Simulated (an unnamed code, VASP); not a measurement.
# BaF2 (Frankdicksonite): VASP beside the unnamed code, part 2 of 2

Wanted: the spread between two codes on one cell, functional and k mesh. The cell is taken from a series of VASP runs on this material, whose earlier steps may have relaxed, scaled or displaced it; both programs get it as it stands.

VASP 6.6.1 and the unnamed code.

So far. Step 4 (Differences): A further unnamed-code single point at VASP's end cell gives -1.53 GPa where VASP has 0.00 GPa.

### 5. VASP: relaxation of cell and atoms, r2SCAN

Level of this step: r2SCAN; plane waves and PAW (Ba_sv, F) (VASP).

The relaxed volume is the usual yardstick between codes: its relative difference is about their pressure difference at one cell divided by the bulk modulus. The cell compared in this pair holds 60.78 Å³, against 56.40 Å³ for the pair before.

INCAR

```
SYSTEM = BaF2
PREC = Accurate
ENCUT = 560
EDIFF = 1E-07
NELM = 100
ISMEAR = 0
SIGMA = 0.03
LREAL = .FALSE.
ALGO = Normal
METAGGA = R2SCAN
LASPH = .TRUE.
NBANDS = 18
LORBIT = 11
LWAVE = .FALSE.
LCHARG = .FALSE.
KPAR = 4
IBRION = 2
NSW = 50
ISIF = 3
EDIFFG = -0.002
```

POSCAR

```
BaF2
1.0
    0.0000000000      3.1205807308      3.1205807308
    3.1205807308      0.0000000000      3.1205807308
    3.1205807308      3.1205807308      0.0000000000
Ba F
1 2
Direct
    0.0000000000      0.0000000000      0.0000000000
    0.7500000000      0.7500000000      0.7500000000
    0.2500000000      0.2500000000      0.2500000000
```

KPOINTS

```
Automatic mesh
0
Gamma
6 6 6
0 0 0
```

The projector-augmented-wave data sets are Ba_sv and F (PBE family, release 64).

Command:

```sh
$ mpirun -np 4 vasp_std
```

Numbers of over 12 decimals in the logs are rounded to 6 here.

The program printed:

```text
[banner, memory and clock lines left out]
running    4 mpi-ranks, on    1 nodes
[...]
|                                                                             |
|               ----> ADVICE to this user running VASP <----                  |
|                                                                             |
|     You enforced a specific xc type in the INCAR file but a different       |
|     [... a line on the potential file left out ...]
|     I HOPE YOU KNOW WHAT YOU ARE DOING!                                     |
|                                                                             |

 LDA part: xc-table for (None), standard interpolation
 POSCAR, INCAR and KPOINTS ok, starting setup
[...]
entering main loop
       N       E                     dE             d eps       ncg     rms          rms(c)
DAV:   1     0.122704981336E+03    0.12270E+03   -0.14104E+04   576   0.135E+03
DAV:   2    -0.461988499693E+02   -0.16890E+03   -0.16319E+03   712   0.290E+02
[...]
DAV:  10    -0.450666080743E+02   -0.10554E-06   -0.18583E-09   294   0.383E-04    0.107E-04
DAV:  11    -0.450666080903E+02   -0.16029E-07   -0.42558E-10   292   0.169E-04
   2 F= -.45066608E+02 E0= -.45066608E+02  d E =-.470915E-03
 trial-energy change:   -0.000471  1 .order   -0.000469   -0.001036    0.000098
 step:   0.9144(harm=  0.9135)  dis= 0.00000  next Energy=   -45.066612 (dE=-0.475E-03)
[...]
N       E                     dE             d eps       ncg     rms          rms(c)
DAV:   1    -0.450666871373E+02   -0.79063E-04   -0.16735E-03   584   0.350E-01    0.697E-02
DAV:   2    -0.450666188069E+02    0.68330E-04   -0.31852E-04   610   0.132E-01    0.120E-02
DAV:   3    -0.450666147546E+02    0.40522E-05   -0.68948E-06   632   0.228E-02    0.656E-03
DAV:   4    -0.450666131225E+02    0.16321E-05   -0.59009E-06   796   0.163E-02    0.192E-03
DAV:   5    -0.450666128011E+02    0.32141E-06   -0.23337E-07   554   0.407E-03    0.906E-04
DAV:   6    -0.450666121048E+02    0.69627E-06   -0.48903E-08   410   0.179E-03    0.257E-04
DAV:   7    -0.450666120904E+02    0.14425E-07   -0.60152E-09   288   0.584E-04
   3 F= -.45066612E+02 E0= -.45066612E+02  d E =-.474915E-03
[...]
reached required accuracy - stopping structural energy minimisation
```

From OUTCAR (step 5):

```text
  Total       -0.0001662     -0.0001662     -0.0001662     -0.0000000      0.0000000      0.0000000
  in kB       -0.0044102     -0.0044102     -0.0044102     -0.0000000      0.0000000      0.0000000
  external PRESSURE =      -0.0044102 kB  Pullay stress =       0.0000000 kB

 POSITION                                       TOTAL-FORCE (eV/Angst)
 -----------------------------------------------------------------------------------
      0.00000      0.00000      0.00000        -0.000000     -0.000000      0.000000
      4.67079      4.67079      4.67079         0.000000     -0.000000      0.000000
      1.55693      1.55693      1.55693         0.000000      0.000000      0.000000
 -----------------------------------------------------------------------------------
    total drift:                                0.000000      0.000000      0.000000

  FREE ENERGIE OF THE ION-ELECTRON SYSTEM (eV)
  ---------------------------------------------------
  free  energy   TOTEN  =       -45.0666120904 eV

  energy  without entropy=      -45.0666120904  energy(sigma->0) =      -45.06661209

[... 2 parts as in an earlier step ...]

[... 2 further parts left out ...]
[key lines of the parts left out:]
E-fermi :  -2.4487
```

### 6. The unnamed code: relaxation of cell and atoms, r2SCAN

The same cell, functional, mesh and smearing now go to the unnamed code, which takes its cutoff from its data sets.

The cell is taken from a series of VASP runs on this material, whose earlier steps may have relaxed, scaled or displaced it; both programs get it as it stands.

input.yaml

```yaml
crystal:
  lattice:
    - [0.0, 3.1205807308, 3.1205807308]
    - [3.1205807308, 0.0, 3.1205807308]
    - [3.1205807308, 3.1205807308, 0.0]
  atoms:
    - { symbol: Ba, position: [0.0, 0.0, 0.0] }
    - { symbol: F, position: [0.75, 0.75, 0.75] }
    - { symbol: F, position: [0.25, 0.25, 0.25] }
hamiltonian:
  xc: r2scan
  pseudopotentials: { kind: paw }
kpoints:
  mp_grid: { grid: [6, 6, 6] }
scf:
  occupations: { method: gaussian, width: 0.03 }
relax:
  f_tol: 0.01
  max_steps: 60
  cell: { stress_tol: 0.05 }
output:
  forces: true
  stress: true
```

Command:

```sh
$ dft run input.yaml --threads 4 --pin off --max-ram 9216MiB --backend cpu --events-out ev --progress --plain --runs-dir out
```

The program printed:

```text
[...]
Crystal: 3 atoms, lattice volume = 60.777 Å³
Basis set: ecut = 500 eV, 1471 PW (Γ), exchange–correlation on 144×144×144 points (64 copies of the dense FFT grid, shifted against one another)
Bands: 16, of which v1, the nominal top of the filled ones, is band 12 counted from 1 (11 counted from 0)
Symmetry: 48 space group operations
[...]
k-points: 16 of 216
[...]
-0.000000      -0.000000       0.016410
  P = ⅓ Tr σ = 0.0164 GPa (0.164 kbar)
--- Relaxed structure (4 steps of the walk, 3 accepted, 1 SCFs on fresh bases) ---
[...]
cell:  # Å, volume = 59.4147 Å³
    - [0, 3.097096, 3.097096]
    - [3.097096, 0, 3.097096]
    - [3.097096, 3.097096, 0]
  atoms:
    - { symbol: Ba, position: [0, 0, 0] }
    - { symbol: F, position: [0.750000, 0.750000, 0.750000] }
    - { symbol: F, position: [0.250000, 0.250000, 0.250000] }
[key lines of the parts left out:]
SCF converged after 7 iterations
Free energy (F): -7590.721731 eV
Fermi energy:    6.331410 eV
```

Run time: 4.7 s. Hardware: 4 threads of Arm Neoverse V1, shared host; peak memory 0.53 GiB; 17 s of CPU time.

### 7. Side by side

What differs besides the data sets and the points named for the pairs above, as far as they apply: VASP keeps PBE cores, the unnamed code makes them for the functional; the cutoff is 500 eV in the unnamed code and 560 eV in VASP. Total energies have different zeros and are not compared.

Compared:

| quantity | unnamed code | VASP | difference |
| --- | --- | --- | --- |
| volume (Å³) | 59.41 | 60.38 | -1.61 % |
| edge a after relaxation, in the typed setting (Å) | 4.380 | 4.404 | -0.54 % |

The walks stopped with 0.02 GPa left in the unnamed code and 0.00 GPa in VASP; each walk ends within a tolerance, so the volume difference is uncertain by about these residues over the bulk modulus, most in soft cells.

A further unnamed-code single point at VASP's end cell gives -0.94 GPa where VASP has 0.00 GPa.

### 8. What came out

```yaml
difference_in_volume_relaxation_of_cell_and_atoms_lda: -2.2 %
difference_in_volume_relaxation_of_cell_and_atoms_r2scan: -1.6 %
```

The difference in volume is -2.2 % (relaxation of cell and atoms, LDA), beyond the 1.2 % picked in this series as the mark of a large difference, as far as the stopping tolerances let one tell. A pressure difference of -1.53 GPa at VASP's end cell goes with -2.2 % of volume. A pressure difference of -0.94 GPa at VASP's end cell goes with -1.6 % of volume. How closely two codes agree says nothing of how well the functional describes the real material.

[Lines on the potential files, build, host, timing and source positions are cut from VASP's logs without a mark.]

[Logs are printed without paths, hosts, clocks, repeated set-up lines and the standing remarks that a program may print on its own settings, such as how far it seeks lower states.]

[Hosts, paths, dates, database ids (printed as entryN), source tags and the programs' standing remarks are cut or masked in the printed files.]
